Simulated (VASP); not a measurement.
Here is a VASP 6.6.1 calculation.

The input INCAR:

```
PREC = Accurate ; ENCUT = 520
EDIFF = 1E-7 ; ISMEAR = 0
SIGMA = 0.01 ; LREAL = F
LASPH = T ; NELM = 60
ALGO = Normal ; ISIF = 2
LWAVE = F ; LCHARG = F
GGA = CA ; NBANDS = 16
```

Contents of KPOINTS:

```
Automatic mesh
0
Gamma
  5 5 5
```

Contents of POSCAR:

```
ZnSe
1.0
    0.0000000000      2.7955007105      2.7955007105
    2.7955007105      0.0000000000      2.7955007105
    2.7955007105      2.7955007105      0.0000000000
Zn Se
1 1
Direct
    0.0000000000      0.0000000000      0.0000000000
    0.2500000000      0.2500000000      0.2500000000
```

Potentials or basis: VASP PAW LDA potentials, release 64 (Zn, Se).

Command:

```sh
$ cat potpaw_LDA.64/Zn/POTCAR potpaw_LDA.64/Se/POTCAR > POTCAR
$ mpirun -np 1 vasp_std > vasp.out
```

Question: Predict the band gap on the k mesh.

Answer: 1.23 eV, direct.

Question: Estimate the pressure.

Answer: -0.4 GPa.

**Measured values to compare with.**

From “Alloy Disordering Effects on the Thermal Conductivity and Energy Gap Temperature Dependence of Cd1−xZnxSe Ternary Crystals Grown by the Bridgman Method”, 2023, pmc:10253836, for a bulk crystal of ZnSe at 300 K: band gap 2.695 ± 0.003 eV (an exciton energy, a little under the gap).

Against the measured gap of ZnSe, 2.695 eV (an exciton energy, a little under the gap; 300 K; “Alloy Disordering Effects on the Thermal Conductivity and Energy Gap Temperature Dependence of Cd1−xZnxSe Ternary Crystals Grown by the Bridgman Method”, 2023, pmc:10253836), the calculated 1.23 eV is off by -1.47 eV. So large a miss can be the level of theory's own, or it may mean another phase, state or a wrong row. Spin-orbit coupling on Se is left out. The value is that of LDA, without temperature or zero-point motion. Semilocal functionals fall short of measured gaps as a rule.

Timing: the LDA single point behind this (2 atoms in its input) needed 4.2 s on one MPI rank of Intel Xeon 6975P-C (Granite Rapids). The host was shared with other jobs, which can slow a run.
